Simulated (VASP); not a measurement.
# Nb3Sb: structure and properties in VASP, part 5 of 6

Wanted: the relaxed cell of Nb3Sb and its properties. The start is a cell from a database of measured crystal structures.

VASP 6.6.1, plane waves and PAW; the level of theory is named at each step.

Still holding for the runs below: The k-mesh is coarse for a metal.

So far. Step 7 (Density of states (PBEsol + D3(BJ))): The finer mesh and the other smearing move the Fermi level by -0.04 eV from the 5×5×5 run, a small shift, which tests the Fermi level alone. Of the states within 0.3 eV of the Fermi level, the largest shares in the PAW spheres are Nb d 61 %. The rest lies in smaller channels or between the spheres. The relaxed cell has a = 5.171 Å (conventional setting).

**9. Field gradients at the nuclei (PBEsol + D3(BJ))**

This step: PBEsol with D3(BJ); plane waves and PAW (Nb_sv, Sb) (VASP 6.6.1).

Field gradients probe how far the charge around each nucleus departs from cubic symmetry; LASPH keeps the non-spherical terms inside the spheres.

File INCAR:

```
SYSTEM = Nb3Sb
PREC = Accurate
ENCUT = 400
EDIFF = 1E-07
NELM = 100
ISMEAR = 1
SIGMA = 0.2
LREAL = .FALSE.
ALGO = Normal
GGA = PS
IVDW = 12
NBANDS = 54
LASPH = .TRUE.
LORBIT = 11
LWAVE = .FALSE.
LCHARG = .FALSE.
KPAR = 4
LEFG = .TRUE.
```

File POSCAR:

```
Nb3Sb
1.0
    5.1714333228      0.0000000000      0.0000000000
    0.0000000000      5.1714333228      0.0000000000
    0.0000000000      0.0000000000      5.1714333228
Nb Sb
6 2
Direct
    0.2500000000      0.0000000000      0.5000000000
    0.5000000000      0.7500000000      0.0000000000
    0.7500000000      0.0000000000      0.5000000000
    0.5000000000      0.2500000000      0.0000000000
    0.0000000000      0.5000000000      0.7500000000
    0.0000000000      0.5000000000      0.2500000000
    0.0000000000      0.0000000000      0.0000000000
    0.5000000000      0.5000000000      0.5000000000
```

File KPOINTS:

```
Automatic mesh
0
Gamma
5 5 5
0 0 0
```

The projector-augmented-wave data sets are Nb_sv and Sb (PBE family, release 64).

Run with:

```
$ mpirun -np 4 vasp_std
```

Output:

```text
[... set-up lines as in an earlier step ...]
 entering main loop
       N       E                     dE             d eps       ncg     rms          rms(c)
DAV:   1     0.961121447890E+03    0.96112E+03   -0.40835E+04  1104   0.137E+03
DAV:   2     0.719156148149E+01   -0.95393E+03   -0.93408E+03  1318   0.564E+02
DAV:   3    -0.736302766638E+02   -0.80822E+02   -0.79162E+02  1784   0.118E+02
DAV:   4    -0.796677671070E+02   -0.60375E+01   -0.59977E+01  1840   0.311E+01
DAV:   5    -0.801007380517E+02   -0.43297E+00   -0.43225E+00  1752   0.772E+00    0.211E+01
DAV:   6    -0.777235547028E+02    0.23772E+01   -0.52655E+00  1488   0.129E+01    0.802E+00
DAV:   7    -0.773709706040E+02    0.35258E+00   -0.18193E+00  1720   0.661E+00    0.248E+00
DAV:   8    -0.773615876017E+02    0.93830E-02   -0.20839E-01  1536   0.196E+00    0.807E-01
DAV:   9    -0.773618692522E+02   -0.28165E-03   -0.29574E-02  1568   0.947E-01    0.422E-01
DAV:  10    -0.773620330036E+02   -0.16375E-03   -0.67997E-03  1512   0.481E-01    0.397E-02
DAV:  11    -0.773620519405E+02   -0.18937E-04   -0.45830E-04  1752   0.140E-01    0.316E-02
DAV:  12    -0.773620429643E+02    0.89763E-05   -0.35410E-05  1794   0.267E-02    0.554E-03
DAV:  13    -0.773620426572E+02    0.30709E-06   -0.29538E-06  1664   0.846E-03    0.336E-03
DAV:  14    -0.773620418274E+02    0.82974E-06   -0.12670E-06  1580   0.612E-03    0.119E-03
DAV:  15    -0.773620418415E+02   -0.14072E-07   -0.65128E-08   896   0.135E-03
ion   1
     0.0000000     0.0000000    -0.0000000     2.6753552    -0.0000000    -4.6338511
     0.0000526     0.0000000    -0.0000000     2.6753551    -0.0000000    -4.6338509
     0.0000725     0.0000000    -0.0000000     2.6753550    -0.0000000    -4.6338508
     0.0000998     0.0000000    -0.0000000     2.6753548    -0.0000000    -4.6338505
     0.0001375     0.0000000    -0.0000000     2.6753546    -0.0000000    -4.6338500

     0.0000000     0.0000000    -0.0000000    15.3429281    -0.0000000   -26.5747311
     0.0000526     0.0000000    -0.0000000    15.3396766    -0.0000000   -26.5690992
     0.0000725     0.0000000    -0.0000000    15.3377917    -0.0000000   -26.5658346
     0.0000998     0.0000000    -0.0000000    15.3346975    -0.0000000   -26.5604751
     0.0001375     0.0000000    -0.0000000    15.3296386    -0.0000000   -26.5517129

ion   2
     0.0000000     0.0000000    -0.0000000     2.6753552    -0.0000000     4.6338511
     0.0000526     0.0000000    -0.0000000     2.6753551    -0.0000000     4.6338509
     0.0000725     0.0000000    -0.0000000     2.6753550    -0.0000000     4.6338508
     0.0000998     0.0000000    -0.0000000     2.6753548    -0.0000000     4.6338505
     0.0001375     0.0000000    -0.0000000     2.6753546    -0.0000000     4.6338500

     0.0000000    -0.0000000    -0.0000000    15.3429281    -0.0000000    26.5747311
     0.0000526    -0.0000000    -0.0000000    15.3396766    -0.0000000    26.5690992
     0.0000725    -0.0000000    -0.0000000    15.3377917    -0.0000000    26.5658346
     0.0000998    -0.0000000    -0.0000000    15.3346975    -0.0000000    26.5604751
     0.0001375    -0.0000000    -0.0000000    15.3296386    -0.0000000    26.5517129

ion   3
     0.0000000     0.0000000     0.0000000     2.6753552    -0.0000000    -4.6338511
     0.0000526     0.0000000     0.0000000     2.6753551    -0.0000000    -4.6338509
     0.0000725     0.0000000     0.0000000     2.6753550    -0.0000000    -4.6338508
     0.0000998     0.0000000     0.0000000     2.6753548    -0.0000000    -4.6338505
     0.0001375     0.0000000     0.0000000     2.6753546    -0.0000000    -4.6338500

     0.0000000     0.0000000     0.0000000    15.3429281    -0.0000000   -26.5747311
     0.0000526     0.0000000     0.0000000    15.3396766    -0.0000000   -26.5690992
     0.0000725     0.0000000     0.0000000    15.3377917    -0.0000000   -26.5658346
     0.0000998     0.0000000     0.0000000    15.3346975    -0.0000000   -26.5604751
     0.0001375     0.0000000     0.0000000    15.3296386    -0.0000000   -26.5517129

ion   4
     0.0000000    -0.0000000    -0.0000000     2.6753552    -0.0000000     4.6338511
     0.0000526    -0.0000000    -0.0000000     2.6753551    -0.0000000     4.6338509
     0.0000725    -0.0000000    -0.0000000     2.6753550    -0.0000000     4.6338508
     0.0000998    -0.0000000    -0.0000000     2.6753548    -0.0000000     4.6338505
     0.0001375    -0.0000000    -0.0000000     2.6753546    -0.0000000     4.6338500

     0.0000000    -0.0000000    -0.0000000    15.3429281    -0.0000000    26.5747311
     0.0000526    -0.0000000    -0.0000000    15.3396766    -0.0000000    26.5690992
     0.0000725    -0.0000000    -0.0000000    15.3377917    -0.0000000    26.5658346
     0.0000998    -0.0000000    -0.0000000    15.3346975    -0.0000000    26.5604751
     0.0001375    -0.0000000    -0.0000000    15.3296386    -0.0000000    26.5517129

ion   5
     0.0000000    -0.0000000     0.0000000    -5.3507103     0.0000000    -0.0000000
     0.0000526    -0.0000000     0.0000000    -5.3507101     0.0000000    -0.0000000
     0.0000725    -0.0000000     0.0000000    -5.3507100     0.0000000    -0.0000000
     0.0000998    -0.0000000     0.0000000    -5.3507097     0.0000000    -0.0000000
     0.0001375    -0.0000000     0.0000000    -5.3507091     0.0000000    -0.0000000

     0.0000000     0.0000000     0.0000000   -30.6858563    -0.0000000    -0.0000000
     0.0000526     0.0000000     0.0000000   -30.6793531    -0.0000000    -0.0000000
     0.0000725     0.0000000     0.0000000   -30.6755835    -0.0000000    -0.0000000
     0.0000998     0.0000000     0.0000000   -30.6693949    -0.0000000    -0.0000000
     0.0001375     0.0000000     0.0000000   -30.6592772    -0.0000000    -0.0000000

ion   6
     0.0000000     0.0000000     0.0000000    -5.3507103    -0.0000000    -0.0000000
     0.0000526     0.0000000     0.0000000    -5.3507101    -0.0000000    -0.0000000
     0.0000725     0.0000000     0.0000000    -5.3507100    -0.0000000    -0.0000000
     0.0000998     0.0000000     0.0000000    -5.3507097    -0.0000000    -0.0000000
     0.0001375     0.0000000     0.0000000    -5.3507091    -0.0000000    -0.0000000

     0.0000000     0.0000000     0.0000000   -30.6858563    -0.0000000    -0.0000000
     0.0000526     0.0000000     0.0000000   -30.6793531    -0.0000000    -0.0000000
     0.0000725     0.0000000     0.0000000   -30.6755835    -0.0000000    -0.0000000
     0.0000998     0.0000000     0.0000000   -30.6693949    -0.0000000    -0.0000000
     0.0001375     0.0000000     0.0000000   -30.6592772    -0.0000000    -0.0000000

ion   7
     0.0000000     0.0000000    -0.0000000    -0.0000000    -0.0000000    -0.0000000
     0.0000576     0.0000000    -0.0000000    -0.0000000    -0.0000000    -0.0000000
     0.0000793     0.0000000    -0.0000000    -0.0000000    -0.0000000    -0.0000000
     0.0001092     0.0000000    -0.0000000    -0.0000000    -0.0000000    -0.0000000
     0.0001504     0.0000000    -0.0000000    -0.0000000    -0.0000000    -0.0000000

     0.0000000     0.0000000    -0.0000000    -0.0000000    -0.0000000    -0.0000000
     0.0000576     0.0000000    -0.0000000    -0.0000000    -0.0000000    -0.0000000
     0.0000793     0.0000000    -0.0000000    -0.0000000    -0.0000000    -0.0000000
     0.0001092     0.0000000    -0.0000000    -0.0000000    -0.0000000    -0.0000000
     0.0001504     0.0000000    -0.0000000    -0.0000000    -0.0000000    -0.0000000

ion   8
     0.0000000     0.0000000    -0.0000000    -0.0000000    -0.0000000     0.0000000
     0.0000576     0.0000000    -0.0000000    -0.0000000    -0.0000000     0.0000000
     0.0000793     0.0000000    -0.0000000    -0.0000000    -0.0000000     0.0000000
     0.0001092     0.0000000    -0.0000000    -0.0000000    -0.0000000     0.0000000
     0.0001504     0.0000000    -0.0000000    -0.0000000    -0.0000000     0.0000000

     0.0000000     0.0000000    -0.0000000    -0.0000000    -0.0000000     0.0000000
     0.0000576     0.0000000    -0.0000000    -0.0000000    -0.0000000     0.0000000
     0.0000793     0.0000000    -0.0000000    -0.0000000    -0.0000000     0.0000000
     0.0001092     0.0000000    -0.0000000    -0.0000000    -0.0000000     0.0000000
     0.0001504     0.0000000    -0.0000000    -0.0000000    -0.0000000     0.0000000

   1 F= -.83663036E+02 E0= -.83666276E+02  d E =0.971860E-02
```

Run time: 10 s. Hardware: 4 MPI ranks of Intel Xeon 6975P-C (Granite Rapids), shared host; peak memory 0.91 GiB.

OUTCAR, selected parts (step 9):

```text
   NELECT =      88.0000    total number of electrons

 E-fermi :  12.5757

 k-point     1 :       0.0000    0.0000    0.0000
  band No.  band energies     occupation
    ...
     40      11.6437      2.00000
     41      11.6437      2.00000
     42      11.6437      2.00000
     43      12.3303      2.07091
     44      12.3303      2.07091
     45      13.8221     -0.00000
     46      14.9532     -0.00000
     47      14.9532     -0.00000
     48      14.9532     -0.00000
     49      16.0175     -0.00000
    ...

 Edisp (eV)   -6.30099

  Total       0.00500     0.00500     0.00500     0.00000    -0.00000    -0.00000
  in kB       0.05797     0.05797     0.05797     0.00000    -0.00000    -0.00000
  external pressure =        0.06 kB  Pullay stress =        0.00 kB

 POSITION                                       TOTAL-FORCE (eV/Angst)
 -----------------------------------------------------------------------------------
      1.29286      0.00000      2.58572         0.000000     -0.000000      0.000000
      2.58572      3.87857      0.00000         0.000000      0.000000      0.000000
      3.87857      0.00000      2.58572        -0.000000     -0.000000     -0.000000
      2.58572      1.29286      0.00000        -0.000000      0.000000     -0.000000
      0.00000      2.58572      3.87857        -0.000000      0.000000      0.000000
      0.00000      2.58572      1.29286        -0.000000      0.000000      0.000000
      0.00000      0.00000      0.00000         0.000000      0.000000      0.000000
      2.58572      2.58572      2.58572         0.000000      0.000000      0.000000
 -----------------------------------------------------------------------------------
    total drift:                                0.000000      0.000000     -0.000000

  FREE ENERGIE OF THE ION-ELECTRON SYSTEM (eV)
  ---------------------------------------------------
  free  energy   TOTEN  =       -83.6630364941 eV

  energy  without entropy=      -83.6727550905  energy(sigma->0) =      -83.66627603

 Electric field gradients after diagonalization (V/A^2)
 (convention: |V_zz| > |V_xx| > |V_yy|)
----------------------------------------------------------------------
 ion       V_xx      V_yy      V_zz     asymmetry (V_yy - V_xx)/ V_zz
----------------------------------------------------------------------
   1     -20.868   -20.868    41.737       0.000
   2     -20.868   -20.868    41.737       0.000
   3     -20.868   -20.868    41.737       0.000
   4     -20.868   -20.868    41.737       0.000
   5     -20.868   -20.868    41.737       0.000
   6     -20.868   -20.868    41.737       0.000
   7      -0.000    -0.000    -0.000      -0.373
   8       0.000    -0.000    -0.000       1.069
----------------------------------------------------------------------

[... 10 parts as in an earlier step ...]

[... 7 further parts left out ...]
```

Numbers from this step:

```
bands                   : 54
free energy (TOTEN)     : -83.6630 eV
energy at zero smearing : -83.6663 eV
Fermi energy            : 12.58 eV
pressure                : 0.005797 GPa
```

Electric field gradients, by row:

```csv
atom,Vxx (V/Å²),Vyy (V/Å²),Vzz (V/Å²),asymmetry
Nb1,-20.87,-20.87,41.74,0
Nb2,-20.87,-20.87,41.74,0
Nb3,-20.87,-20.87,41.74,0
Nb4,-20.87,-20.87,41.74,0
Nb5,-20.87,-20.87,41.74,0
Nb6,-20.87,-20.87,41.74,0
Sb7,0,0,0,-
Sb8,0,0,0,-
```

The largest gradient, 41.74 V/Å², sits on Nb1 and like sites; times the quadrupole moment of a nucleus that has one, it gives the coupling that NMR and NQR see.

(Continued in part 6 of 6.)

[Lines on the potential files, build, host, timing and source positions are cut from VASP's logs without a mark.]

[Logs are printed without paths, hosts, clocks, repeated set-up lines and the standing remarks that a program may print on its own settings, such as how far it seeks lower states.]

[Hosts, paths, dates, database ids (printed as entryN), source tags and the programs' standing remarks are cut or masked in the printed files.]

[A measured line is paired with the nearest computed mode of its activity, which favours agreement.]

[In band tables of VASP the shares of atoms and orbitals are scaled to a sum of 1 inside the atoms' spheres.]
